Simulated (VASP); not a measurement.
# Ag5Au (C2/m) in VASP: single point with r2SCAN

Aim: the single point of Ag5Au with r2SCAN.

Everything below comes from runs of VASP 6.6.1. Logs are shortened: lines on timing, memory, paths and dates and some standing lists are left out, and cuts for length are marked.

## (1) The cell of the first run

Symmetry: C2/m, No. 12, monoclinic system. The conventional cell has a = 5.031 Å, b = 8.689 Å, c = 5.036 Å, α = 90.00°, β = 109.47°, γ = 90.00°. Ag (site symmetry 2/m) has 10 Ag at 2.90 to 2.91 Å and 2 Au at 2.91 Å within 3.8 Å. Ag (site symmetry 2) has 10 Ag at 2.89 to 2.91 Å and 2 Au at 2.90 Å within 3.8 Å. Within 3.8 Å of Ag (site symmetry 2) lie 3 Au at 2.89 to 2.90 Å and 9 Ag at 2.90 to 2.91 Å. Au (site symmetry 2/m) has 12 Ag at 2.89 to 2.91 Å within 3.8 Å.

## (2) Single point, r2SCAN

Contents of POSCAR:

```
Ag5Au
1.0
   -4.1083669383     -2.0534388840     -2.0534388840
   -2.0541834692     -4.0987929747      2.0453540908
   -4.1114664932      2.0565384390      2.0565384389
Ag Au
5 1
Direct
    0.6666666667      0.6666666667      0.0000000000
    0.3330196566      0.3339606868      0.0000000000
    0.0003136767     -0.0006273535      0.0000000000
    0.8337669043      0.3324661913      0.5000000000
    0.4995664290      1.0008671420      0.5000000000
    0.1666666667      0.6666666667      0.5000000000
```

Contents of INCAR.step1:

```
SYSTEM = Ag5Au
ALGO = Normal
EDIFF = 1E-4
ENCUT = 520
GGA = PE
ISMEAR = 0
LASPH = .TRUE.
LCHARG = .FALSE.
LREAL = .FALSE.
LWAVE = .TRUE.
NBANDS = 42
NELM = 100
PREC = Accurate
SIGMA = 0.1
```

Contents of INCAR.step2:

```
SYSTEM = Ag5Au
ALGO = Normal
EDIFF = 1E-7
ENCUT = 520
ISIF = 2
ISMEAR = 0
ISTART = 1
LASPH = .TRUE.
LCHARG = .TRUE.
LELF = .TRUE.
LMIXTAU = .TRUE.
LREAL = .FALSE.
LVHAR = .TRUE.
LWAVE = .FALSE.
METAGGA = R2SCAN
NBANDS = 42
NELM = 100
PREC = Accurate
SIGMA = 0.1
```

Contents of KPOINTS:

```
k-points
0
G
  8 8 8
  0 0 0
```

Potentials or basis: VASP PAW PBE potentials, release 64 (Ag, Au).

The run is started by

```bash
$ cat potpaw_PBE.64/Ag/POTCAR potpaw_PBE.64/Au/POTCAR > POTCAR
$ cp INCAR.step1 INCAR
$ mpirun -np 1 vasp_std > vasp.out
$ cp INCAR.step2 INCAR
$ mpirun -np 1 vasp_std > vasp.out
```

OUTCAR:

```text
SYSTEM = Ag5Au
   EDIFF = 1E-7
   ENCUT = 520
   ISIF = 2
   ISMEAR = 0
   ISTART = 1
   LASPH = .TRUE.
   LREAL = .FALSE.
   METAGGA = R2SCAN
   NELM = 100
   PREC = Accurate

 ion  position               nearest neighbor table
   1  0.667  0.667  0.000-   2 2.90   3 2.90   3 2.90   2 2.90   2 2.90   3 2.90   6 2.91   6 2.91
                             5 2.91   4 2.91   5 2.91   4 2.91
   2  0.333  0.334  0.000-   3 2.89   1 2.90   1 2.90   1 2.90   6 2.90   6 2.90   5 2.90   5 2.90
                             3 2.91   3 2.91   4 2.91   4 2.91
   3  0.000  0.999  0.000-   2 2.89   1 2.90   1 2.90   1 2.90   6 2.90   6 2.90   4 2.90   4 2.90
                             2 2.91   2 2.91   5 2.91   5 2.91
   4  0.834  0.332  0.500-   6 2.89   5 2.90   5 2.90   5 2.90   3 2.90   3 2.90   6 2.90   6 2.90
                             2 2.91   2 2.91   1 2.91   1 2.91
   5  0.500  0.001  0.500-   6 2.89   4 2.90   4 2.90   4 2.90   2 2.90   2 2.90   6 2.90   6 2.90
                             3 2.91   3 2.91   1 2.91   1 2.91
   6  0.167  0.667  0.500-   4 2.89   5 2.89   3 2.90   2 2.90   3 2.90   2 2.90   4 2.90   5 2.90
                             5 2.90   4 2.90   1 2.91   1 2.91

  LATTYP: Found a base centered monoclinic cell.
 ALAT       =     5.0310934597
 B/A-ratio  =     1.7270869998
 C/A-ratio  =     1.0010060565
 COS(beta)  =    -0.3333203938

  Lattice vectors:

 A1 = (   2.0541834691,  -2.0453540907,   4.0987929748)
 A2 = (   2.0541834692,   4.0987929747,  -2.0453540908)
 A3 = (  -4.1114664932,   2.0565384390,   2.0565384389)

Analysis of symmetry for initial positions (statically):
=====================================================================
 Subroutine PRICEL returns:
 Original cell was already a primitive cell.

 Routine SETGRP: Setting up the symmetry group for a
 base centered monoclinic supercell.

 Subroutine GETGRP returns: Found  4 space group operations
 (whereof  2 operations were pure point group operations)
 out of a pool of  4 trial point group operations.

The static configuration has the point symmetry C_2 .
 The point group associated with its full space group is C_2h.

Analysis of symmetry for dynamics (positions and initial velocities):
=====================================================================
 Subroutine PRICEL returns:
 Original cell was already a primitive cell.

 Routine SETGRP: Setting up the symmetry group for a
 base centered monoclinic supercell.

 Subroutine GETGRP returns: Found  4 space group operations
 (whereof  2 operations were pure point group operations)
 out of a pool of  4 trial point group operations.

The dynamic configuration has the point symmetry C_2 .
 The point group associated with its full space group is C_2h.

 Subroutine INISYM returns: Found  4 space group operations
 (whereof  2 operations are pure point group operations),
 and found     1 'primitive' translations

----------------------------------------------------------------------------------------

                                     Primitive cell

  volume of cell :     103.7848

  direct lattice vectors                    reciprocal lattice vectors
    -4.108366938 -2.053438884 -2.053438884    -0.121748749 -0.040322821 -0.203079342
    -2.054183469 -4.098792975  2.045354091    -0.000000000 -0.162756521  0.162756521
    -4.111466493  2.056538439  2.056538439    -0.121565253  0.121609333  0.121609333

  length of vectors
     5.031093460  5.020283551  5.036155024     0.240187233  0.230172479  0.210608097

  position of ions in fractional coordinates (direct lattice)
     0.666666667  0.666666667  1.000000000
     0.333019657  0.333960687  1.000000000
     0.000313677  0.999372646  1.000000000
     0.833766904  0.332466191  0.500000000
     0.499566429  0.000867142  0.500000000
     0.166666667  0.666666667  0.500000000

  ion indices of the primitive-cell ions
   primitive index   ion index
                 1           1
                 2           2
                 3           3
                 4           4
                 5           5
                 6           6

----------------------------------------------------------------------------------------

 KPOINTS: k-points

Automatic generation of k-mesh.
 Grid dimensions read from file:
 generate k-points for:    8    8    8

 Generating k-lattice:

  Cartesian coordinates                     Fractional coordinates (reciprocal lattice)
    -0.015218594 -0.005040353 -0.025384918     0.125000000 -0.000000000 -0.000000000
    -0.000000000 -0.020344565  0.020344565    -0.000000000  0.125000000  0.000000000
    -0.015195657  0.015201167  0.015201167     0.000000000 -0.000000000  0.125000000

  Length of vectors
     0.030023404  0.028771560  0.026326012

  Shift w.r.t. Gamma in fractional coordinates (k-lattice)
     0.000000000  0.000000000  0.000000000

 Subroutine IBZKPT returns following result:
 ===========================================

 Found    150 irreducible k-points:

 Following reciprocal coordinates:
            Coordinates               Weight
  0.000000  0.000000  0.000000      1.000000
  0.125000  0.000000 -0.000000      4.000000
  0.250000  0.000000 -0.000000      4.000000
  0.375000  0.000000 -0.000000      4.000000
  0.500000  0.000000 -0.000000      2.000000
  0.000000  0.125000  0.000000      2.000000
[... 16 lines left out ...]
  0.125000  0.000000  0.125000      4.000000
  0.250000  0.000000  0.125000      4.000000
 [... further k-points ...]
   k-points           NKPTS =    150   k-points in BZ     NKDIM =    150   number of bands    NBANDS=     42
   number of dos      NEDOS =    301   number of ions     NIONS =      6
   total plane-waves  NPLWV =  64000
   dimension x,y,z NGX =    40 NGY =   40 NGZ =   40
   dimension x,y,z NGXF=    80 NGYF=   80 NGZF=   80
   ions per type =               5   1
   NGX,Y,Z   is equivalent  to a cutoff of  13.22, 13.25, 13.20 a.u.
   NGXF,Y,Z  is equivalent  to a cutoff of  26.43, 26.49, 26.41 a.u.
 SYSTEM =  Ag5Au
   PREC   = accura    normal or accurate (medium, high low for compatibility)
   ISTART =      1    job   : 0-new  1-cont  2-samecut
   ICHARG =      0    charge: 1-file 2-atom 10-const
   ISPIN  =      1    spin polarized calculation?
   LNONCOLLINEAR =      F non collinear calculations
   LSORBIT =      F    spin-orbit coupling
   LASPH  =      T    aspherical Exc in radial PAW
   ENCUT  =  520.0 eV  38.22 Ry    6.18 a.u.   9.35  9.33  9.36*2*pi/ulx,y,z
   NELM   =    100;   NELMIN=  2; NELMDL=  0     # of ELM steps
   EDIFF  = 0.1E-06   stopping-criterion for ELM
   LREAL  =      F    real-space projection
   EDIFFG = 0.1E-05   stopping-criterion for IOM
   NSW    =      0    number of steps for IOM
   IBRION =     -1    ionic relax: 0-MD 1-quasi-New 2-CG
   NFREE  =      0    steps in history (QN), initial steepest desc. (CG)
   ISIF   =      2    stress and relaxation
   ISYM   =      2    0-nonsym 1-usesym 2-fastsym
   POTIM  = 0.5000    time-step for ionic-motion
   TEBEG  =    0.0;   TEEND  =   0.0 temperature during run
   PSTRESS=    0.0 pullay stress
   NELECT =      66.0000    total number of electrons
   NUPDOWN=      -1.0000    fix difference up-down
   EMIN   =  10.00;   EMAX   =-10.00  energy-range for DOS
   EFERMI =   0.00;   METHOD = LEGACY
   ISMEAR =     0;   SIGMA  =   0.10  broadening in eV -4-tet -1-fermi 0-gaus
   EFERMI_NEDOS =   21; number of points for ismear=-14 and -15
   IALGO  =     38    algorithm
   IMIX   =      4    mixing-type and parameters
     AMIX     =   0.40;   BMIX     =  1.00
     AMIX_MAG =   1.60;   BMIX_MAG =  1.00
  volume/ion in A,a.u.               =      17.30       116.73
  Fermi-wavevector in a.u.,A,eV,Ry     =   1.407813  2.660380 26.965879  1.981936
  Thomas-Fermi vector in A             =   2.530034
   LORBIT       =      0    0 simple, 1 ext, 2 COOP (PROOUT), +10 PAW based schemes
   METAGGA = R2SCAN    functional components
   LHFCALC =     F    Hartree Fock is set to
   AEXX    =    0.0000 exact exchange contribution
   IVDW    =     0    specifies the selected vdW correction
   LEPSILON=     F    determine dielectric tensor
   LRPA    =     F    only Hartree local field effects (RPA)
 non-spin polarized calculation
 Gauss-broadening in eV      SIGMA  =   0.10
  energy-cutoff  :      520.00
  volume of cell :      103.78
 maximum number of plane-waves:      2822
 NGX is ok and might be reduce to    40
   NGX = 19   NGY = 19   NGZ = 19

 number of electron      65.9999998 magnetization

 Free energy of the ion-electron system (eV)
  ---------------------------------------------------
  ext. energy  EPLUGINS =         0.00000000
  ---------------------------------------------------
  free energy    TOTEN  =      -157.62459293 eV

  energy without entropy =     -157.61898821  energy(sigma->0) =     -157.62179057

 E-fermi :   8.4033     XC(G=0): -12.9714

 val. band max:        8.3857238263   @ k =   0.5000   0.1250   0.3750
 cond. band min:       8.4105563920   @ k =  -0.2500   0.1250   0.1250
 fundamental gap:      0.0248325658
 Fermi energy:         8.4032629281

 k-point     1 :       0.0000    0.0000    0.0000
  band No.  band energies     occupation
      1       0.0958      2.00000
      2       1.6384      2.00000
      3       2.2841      2.00000
      4       2.3532      2.00000
      5       2.6321      2.00000
      6       2.6441      2.00000
[... 34 lines left out ...]
     41      14.7031      0.00000
     42      16.0051      0.00000

 k-point     2 :       0.1250    0.0000   -0.0000
  band No.  band energies     occupation
      1       0.2575      2.00000
      2       1.7380      2.00000
      3       2.2462      2.00000
      4       2.4912      2.00000
      5       2.5244      2.00000
      6       2.5486      2.00000
[... 34 lines left out ...]
     41      15.0982      0.00000
     42      16.4166      0.00000

 k-point     3 :       0.2500    0.0000   -0.0000
  band No.  band energies     occupation
      1       0.7144      2.00000
      2       2.0055      2.00000
      3       2.3103      2.00000
      4       2.4091      2.00000
      5       2.4541      2.00000
      6       2.5734      2.00000
[... 897 lines left out ...]
      4       2.3056      2.00000
      5       2.3200      2.00000
      6       2.3951      2.00000
[... 34 lines left out ...]
     41      14.4008      0.00000
     42      17.2645      0.00000

 k-point    24 :       0.2500    0.0000    0.1250
  band No.  band energies     occupation
      1       0.6738      2.00000
      2       1.9942      2.00000
      3       2.1730      2.00000
      4       2.2143      2.00000
      5       2.2336      2.00000
      6       2.3231      2.00000
[... 34 lines left out ...]
     41      16.6302      0.00000
     42      17.3571      0.00000

 [... further k-points ...]
[... 5 lines left out ...]
  --------------------------------------------------------------------------------------
  -------------------------------------------------------------------------------------
  Total        0.1909179      0.1617552      0.1617552      0.0006720     -0.0248860      0.0006721
  in kB        2.9472930      2.4970947      2.4970947      0.0103742     -0.3841770      0.0103753
  external PRESSURE =       2.6471608 kB  Pullay stress =       0.0000000 kB

 VOLUME and BASIS-vectors are now :
 -----------------------------------------------------------------------------
  energy-cutoff  :      520.00
  volume of cell :      103.78
      direct lattice vectors                 reciprocal lattice vectors
    -4.108366938 -2.053438884 -2.053438884    -0.121748749 -0.040322821 -0.203079342
    -2.054183469 -4.098792975  2.045354091    -0.000000000 -0.162756521  0.162756521
    -4.111466493  2.056538439  2.056538439    -0.121565253  0.121609333  0.121609333

 POSITION                                       TOTAL-FORCE (eV/Angst)
 -----------------------------------------------------------------------------------
     -4.10837     -4.10149     -0.00539        -0.000000      0.000000     -0.000000
     -2.05418     -2.05267     -0.00077         0.000000      0.004662     -0.004662
     -2.05418     -4.09687      2.04343        -0.000000     -0.004662      0.004662
     -6.16410     -2.04653     -0.00381        -0.000000     -0.006507      0.006507
     -4.10992     -0.00111      0.00421         0.000000      0.006507     -0.006507
     -4.10992     -2.04650      2.04960        -0.000000     -0.000000     -0.000000
 -----------------------------------------------------------------------------------
    total drift:                               -0.000001      0.000024     -0.000024

  FREE ENERGIE OF THE ION-ELECTRON SYSTEM (eV)
  ---------------------------------------------------
  free  energy   TOTEN  =      -157.6245929253 eV

  energy  without entropy=     -157.6189882075  energy(sigma->0) =     -157.62179057
```

Wall time 33 min (1 thread of AMD EPYC 7R13 (Zen 3), shared host); peak memory 0.6 GiB.

What came out:

```yaml
Free_energy: -157.6246 eV
Pressure: 0.3 GPa
Largest_force: 0.009 eV/Å
Band_gap_on_the_k_mesh: zero (bands 33 and 34 overlap by 4.91 eV)
```

Forces in eV/Å, atoms in the order of the input:
```
Ag   0.000  0.000  0.000
Ag   0.000  0.005 -0.005
Ag   0.000 -0.005  0.005
Ag   0.000 -0.007  0.007
Ag   0.000  0.007 -0.007
Au   0.000  0.000  0.000
```

Levels at points of the mesh, in eV from the Fermi level:
```tsv
k point	band 29	band 30	band 31	band 32	band 33	band 34	band 35	band 36	band 37	band 38
(0.00, 0.00, 0.00)	-3.10	-3.08	-2.88	-0.41	2.52	3.18	3.65	3.80	4.04	4.41
(0.50, 0.00, 0.00)	-3.22	-3.16	-2.91	-2.83	0.91	0.94	1.62	1.92	6.10	6.18
(0.00, 0.50, 0.00)	-2.97	-2.86	-2.80	-2.78	-0.40	1.61	3.18	3.64	4.05	4.39
(0.00, 0.00, 0.50)	-3.44	-3.43	-3.14	-2.99	2.99	3.30	3.34	3.67	5.09	5.13
(0.50, 0.00, 0.50)	-3.02	-2.95	-2.79	-2.75	-0.38	-0.32	-0.22	1.64	3.56	6.75
(0.00, 0.50, 0.50)	-3.12	-2.83	-2.17	-1.90	-1.89	-1.49	0.92	1.13	6.15	6.15
```

Caveat: the PAW data sets were made with another functional, which shifts forces and pressure a little; spin-orbit coupling is left out, which moves the levels of the heavy elements.

The gap in the log of VASP goes by the Fermi energy; the results here count the filled bands.